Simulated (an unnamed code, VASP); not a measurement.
# SiO2 (Cristobalite): VASP beside the unnamed code, part 2 of 3

One calculation is typed for both programs; each brings its own data sets. How far apart do they land? The cell is taken from a series of runs on this material, whose earlier steps may have relaxed, scaled, displaced or heated it; both programs get it as it stands.

VASP 6.6.1 and the unnamed code.

So far: The starting structure; VASP: zone-centre phonons, LDA.

## Step 2: VASP: zone-centre phonons, LDA (continued)

Level of this step: LDA; plane waves and PAW (O, Si) (VASP).

Parts of OUTCAR (step 2):

```text
ion  position               nearest neighbor table
   1  0.231  0.145  0.195-  10 1.61   9 1.61
   2  0.355  0.731  0.445-  11 1.61  10 1.61
   3  0.769  0.855  0.695-  12 1.61  11 1.61
   4  0.645  0.269  0.945-   9 1.61  12 1.61
   5  0.731  0.355  0.555-  11 1.61  12 1.61
   6  0.855  0.769  0.305-  10 1.61  11 1.61
   7  0.269  0.645  0.055-   9 1.61  10 1.61
   8  0.145  0.231  0.805-  12 1.61   9 1.61
   9  0.319  0.319  0.000-   4 1.61   7 1.61   1 1.61   8 1.61  10 2.99  12 2.99  10 2.99  12 2.99

  LATTYP: Found a simple tetragonal cell.
 ALAT       =     4.7456391189
 C/A-ratio  =     1.4264428918

 Subroutine GETGRP returns: Found  8 space group operations
 (whereof  2 operations were pure point group operations)

The static configuration has the point symmetry C_2 .
 The point group associated with its full space group is D_4 .

 Found     18 irreducible k-points:

   k-points           NKPTS =     18   k-points in BZ     NKDIM =     18   number of bands    NBANDS=     44

   dimension x,y,z NGX =    40 NGY =   40 NGZ =   54
   dimension x,y,z NGXF=    80 NGYF=   80 NGZF=  108

   ENCUT  =  600.0 eV  44.10 Ry    6.64 a.u.   9.48  9.48 13.52*2*pi/ulx,y,z

   NELECT =      64.0000    total number of electrons

 k-points in reciprocal lattice and weights: Automatic mesh
   0.00000000  0.00000000  0.00000000       0.016
   0.25000000  0.00000000  0.00000000       0.062
   0.50000000  0.00000000  0.00000000       0.031
   0.25000000  0.25000000  0.00000000       0.062
   0.50000000  0.25000000  0.00000000       0.062
   0.50000000  0.50000000  0.00000000       0.016
   0.00000000  0.00000000  0.25000000       0.031
   0.25000000  0.00000000  0.25000000       0.125
   0.50000000  0.00000000  0.25000000       0.062
[...]
0.50000000  0.25000000  0.50000000       0.062
   0.50000000  0.50000000  0.50000000       0.016

 average (electrostatic) potential at core
       1 -73.6713       2 -73.6713       3 -73.6713       4 -73.6713       5 -73.6713
       6 -73.6713       7 -73.6713       8 -73.6713       9 -88.2146      10 -88.2146
      11 -88.2146      12 -88.2146

  Total        2.3021126      2.3021126      0.0094622      0.0000000      0.0000000      0.0000000
  in kB       24.1934954     24.1934954      0.0994406      0.0000000      0.0000000      0.0000000
  external PRESSURE =      16.1621438 kB  Pullay stress =       0.0000000 kB

  energy-cutoff  :      600.00
  volume of cell :      152.45
      direct lattice vectors                 reciprocal lattice vectors
     4.745639119  0.000000000  0.000000000     0.210719773  0.000000000  0.000000000
     0.000000000  4.745639119  0.000000000     0.000000000  0.210719773  0.000000000
     0.000000000  0.000000000  6.769383188     0.000000000  0.000000000  0.147723947

 POSITION                                       TOTAL-FORCE (eV/Angst)
 -----------------------------------------------------------------------------------
      1.09821      0.68921      1.31895         0.000334      0.006430      0.000297
[...]
3.062034  1.274605  6.395992     0.244375   -0.062919   -0.162698
      3.471034  1.683605  3.758083     0.061457   -0.239358    0.158705
      4.056425  3.647425  2.065737    -0.243516   -0.070855    0.193483
      1.274605  3.062034  0.373391     0.061457   -0.239358   -0.158705
      0.689215  1.098214  5.450428    -0.243516   -0.070855   -0.193483
      1.516214  1.516214  0.000000    -0.107018    0.106885    0.317810
      0.856606  3.889033  1.692346     0.007471   -0.005245   -0.003308
      3.229426  3.229426  3.384692    -0.107018    0.106885   -0.317810
      3.889033  0.856606  5.077037     0.007471   -0.005245    0.003308

   2 f  =   35.354705 THz   222.140162 2PiTHz 1179.306014 cm-1   146.215245 meV
             X         Y         Z           dx          dy          dz
      1.098214  0.689215  1.318955    -0.062919   -0.244375    0.162698
      1.683605  3.471034  3.011301     0.238481   -0.069560    0.190138
      3.647425  4.056425  4.703646    -0.062919   -0.244375   -0.162698
      3.062034  1.274605  6.395992     0.238481   -0.069560   -0.190138
      3.471034  1.683605  3.758083    -0.070855    0.243516   -0.193483
      4.056425  3.647425  2.065737    -0.239358   -0.061457    0.158705
      1.274605  3.062034  0.373391    -0.070855    0.243516    0.193483
      0.689215  1.098214  5.450428    -0.239358   -0.061457   -0.158705
      1.516214  1.516214  0.000000    -0.005245   -0.007471   -0.003308
      0.856606  3.889033  1.692346     0.106885    0.107018   -0.317810
      3.229426  3.229426  3.384692    -0.005245   -0.007471    0.003308
      3.889033  0.856606  5.077037     0.106885    0.107018    0.317810

   3 f  =   32.890526 THz   206.657267 2PiTHz 1097.109841 cm-1   136.024223 meV
             X         Y         Z           dx          dy          dz
      1.098214  0.689215  1.318955     0.085433    0.285985   -0.189493
      1.683605  3.471034  3.011301     0.285985   -0.085433    0.189493
      3.647425  4.056425  4.703646    -0.085433   -0.285985   -0.189493
      3.062034  1.274605  6.395992    -0.285985    0.085433    0.189493
      3.471034  1.683605  3.758083    -0.085433    0.285985   -0.189493
      4.056425  3.647425  2.065737    -0.285985   -0.085433    0.189493
      1.274605  3.062034  0.373391     0.085433   -0.285985   -0.189493
      0.689215  1.098214  5.450428     0.285985    0.085433    0.189493
      1.516214  1.516214  0.000000    -0.002507   -0.002507    0.000000
      0.856606  3.889033  1.692346    -0.002507    0.002507    0.000000
      3.229426  3.229426  3.384692     0.002507    0.002507   -0.000000
      3.889033  0.856606  5.077037     0.002507   -0.002507    0.000000

   4 f  =   32.821417 THz   206.223048 2PiTHz 1094.804640 cm-1   135.738415 meV
             X         Y         Z           dx          dy          dz
      1.098214  0.689215  1.318955    -0.052551   -0.261267    0.143873
      1.683605  3.471034  3.011301     0.261267   -0.052551    0.143873
      3.647425  4.056425  4.703646     0.052551    0.261267    0.143873
      3.062034  1.274605  6.395992    -0.261267    0.052551    0.143873
      3.471034  1.683605  3.758083     0.052551   -0.261267    0.143873
      4.056425  3.647425  2.065737    -0.261267   -0.052551    0.143873
      1.274605  3.062034  0.373391    -0.052551    0.261267    0.143873
      0.689215  1.098214  5.450428     0.261267    0.052551    0.143873
      1.516214  1.516214  0.000000     0.098513   -0.098513   -0.217135
      0.856606  3.889033  1.692346     0.098513    0.098513   -0.217135
      3.229426  3.229426  3.384692    -0.098513    0.098513   -0.217135
      3.889033  0.856606  5.077037    -0.098513   -0.098513   -0.217135

   5 f  =   32.089138 THz   201.622003 2PiTHz 1070.378442 cm-1   132.709953 meV
             X         Y         Z           dx          dy          dz
      1.098214  0.689215  1.318955    -0.072459   -0.236165    0.185956
      1.683605  3.471034  3.011301    -0.236165    0.072459   -0.185956
      3.647425  4.056425  4.703646     0.072459    0.236165    0.185956
      3.062034  1.274605  6.395992     0.236165   -0.072459   -0.185956
      3.471034  1.683605  3.758083    -0.072459    0.236165   -0.185956
      4.056425  3.647425  2.065737    -0.236165   -0.072459    0.185956
      1.274605  3.062034  0.373391     0.072459   -0.236165   -0.185956
      0.689215  1.098214  5.450428     0.236165    0.072459    0.185956
      1.516214  1.516214  0.000000    -0.150221    0.150221   -0.116872
      0.856606  3.889033  1.692346     0.150221    0.150221    0.116872
      3.229426  3.229426  3.384692     0.150221   -0.150221   -0.116872
      3.889033  0.856606  5.077037    -0.150221   -0.150221    0.116872

   6 f  =   32.041142 THz   201.320435 2PiTHz 1068.777467 cm-1   132.511458 meV
             X         Y         Z           dx          dy          dz
      1.098214  0.689215  1.318955     0.098999    0.332681   -0.260194
      1.683605  3.471034  3.011301     0.025231   -0.034726    0.007500
      3.647425  4.056425  4.703646     0.098999    0.332681    0.260194
      3.062034  1.274605  6.395992     0.025231   -0.034726   -0.007500
      3.471034  1.683605  3.758083    -0.104155    0.330305   -0.255700
      4.056425  3.647425  2.065737     0.047033   -0.012583   -0.048731
      1.274605  3.062034  0.373391    -0.104155    0.330305    0.255700
      0.689215  1.098214  5.450428     0.047033   -0.012583    0.048731
      1.516214  1.516214  0.000000    -0.040340   -0.233960    0.063126
      0.856606  3.889033  1.692346    -0.010305   -0.230687   -0.078571
      3.229426  3.229426  3.384692    -0.040340   -0.233960   -0.063126
      3.889033  0.856606  5.077037    -0.010305   -0.230687    0.078571

   7 f  =   32.041142 THz   201.320435 2PiTHz 1068.777467 cm-1   132.511458 meV
             X         Y         Z           dx          dy          dz
      1.098214  0.689215  1.318955     0.034726    0.025231   -0.007500
      1.683605  3.471034  3.011301    -0.332681    0.098999   -0.260194
      3.647425  4.056425  4.703646     0.034726    0.025231    0.007500
      3.062034  1.274605  6.395992    -0.332681    0.098999    0.260194
      3.471034  1.683605  3.758083     0.012583    0.047033   -0.048731
      4.056425  3.647425  2.065737    -0.330305   -0.104155    0.255700
      1.274605  3.062034  0.373391     0.012583    0.047033    0.048731
      0.689215  1.098214  5.450428    -0.330305   -0.104155   -0.255700
      1.516214  1.516214  0.000000     0.230687   -0.010305    0.078571
      0.856606  3.889033  1.692346     0.233960   -0.040340    0.063126
      3.229426  3.229426  3.384692     0.230687   -0.010305   -0.078571
      3.889033  0.856606  5.077037     0.233960   -0.040340   -0.063126

   8 f  =   31.916270 THz   200.535838 2PiTHz 1064.612170 cm-1   131.995027 meV
             X         Y         Z           dx          dy          dz
      1.098214  0.689215  1.318955    -0.071950   -0.236567    0.183866
      1.683605  3.471034  3.011301     0.236567   -0.071950    0.183866
      3.647425  4.056425  4.703646     0.071950    0.236567    0.183866
      3.062034  1.274605  6.395992    -0.236567    0.071950    0.183866
      3.471034  1.683605  3.758083    -0.071950    0.236567   -0.183866
      4.056425  3.647425  2.065737     0.236567    0.071950   -0.183866
      1.274605  3.062034  0.373391     0.071950   -0.236567   -0.183866
      0.689215  1.098214  5.450428    -0.236567   -0.071950   -0.183866
      1.516214  1.516214  0.000000     0.173357    0.173357    0.000000
    [... 421 further lines ...]
      3.229426  3.229426  3.384692     0.196030    0.280038   -0.000041
      3.889033  0.856606  5.077037     0.195987    0.280008    0.000230

 MACROSCOPIC STATIC DIELECTRIC TENSOR IONIC CONTRIBUTION
 ------------------------------------------------------
           1.989424    -0.000000    -0.000000
          -0.000000     1.989424    -0.000000
          -0.000000    -0.000000     1.682353
 ------------------------------------------------------

 ELASTIC MODULI CONTR FROM IONIC RELAXATION (kBar)
 Direction    XX          YY          ZZ          XY          YZ          ZX
 --------------------------------------------------------------------------------
 XX       -3729.8232   -267.3133  -1200.4979     -0.0000     -0.0000      0.0000
 YY        -267.3133  -3729.8232  -1200.4979      0.0000     -0.0000      0.0000
 ZZ       -1200.4979  -1200.4979  -3160.2469      0.0000      0.0000     -0.0000
 XY          -0.0000     -0.0000      0.0000   -373.1600     -0.0000      0.0000
 YZ          -0.0000      0.0000      0.0000     -0.0000   -815.9416      0.0000
 ZX           0.0000     -0.0000     -0.0000      0.0000      0.0000   -815.1314
 --------------------------------------------------------------------------------

 PIEZOELECTRIC TENSOR IONIC CONTR  for field in x, y, z        (C/m^2)
          XX          YY          ZZ          XY          YZ          ZX
  --------------------------------------------------------------------------------
  x    -0.00000    -0.00000     0.00000     0.00000    -0.00064     0.00000
  y    -0.00000     0.00000    -0.00000     0.00000    -0.00000     0.00390
  z    -0.00000     0.00000    -0.00000     0.00033    -0.00000    -0.00000
```

[end of part 2 of 3]

[Lines on the potential files, build, host, timing and source positions are cut from VASP's logs without a mark.]

[Logs are printed without paths, hosts, clocks, repeated set-up lines and the standing remarks that a program may print on its own settings, such as how far it seeks lower states.]

[Hosts, paths, dates, database ids (printed as entryN), source tags and the programs' standing remarks are cut or masked in the printed files.]

[VASP runs that did not converge can be left out without a line of their own.]
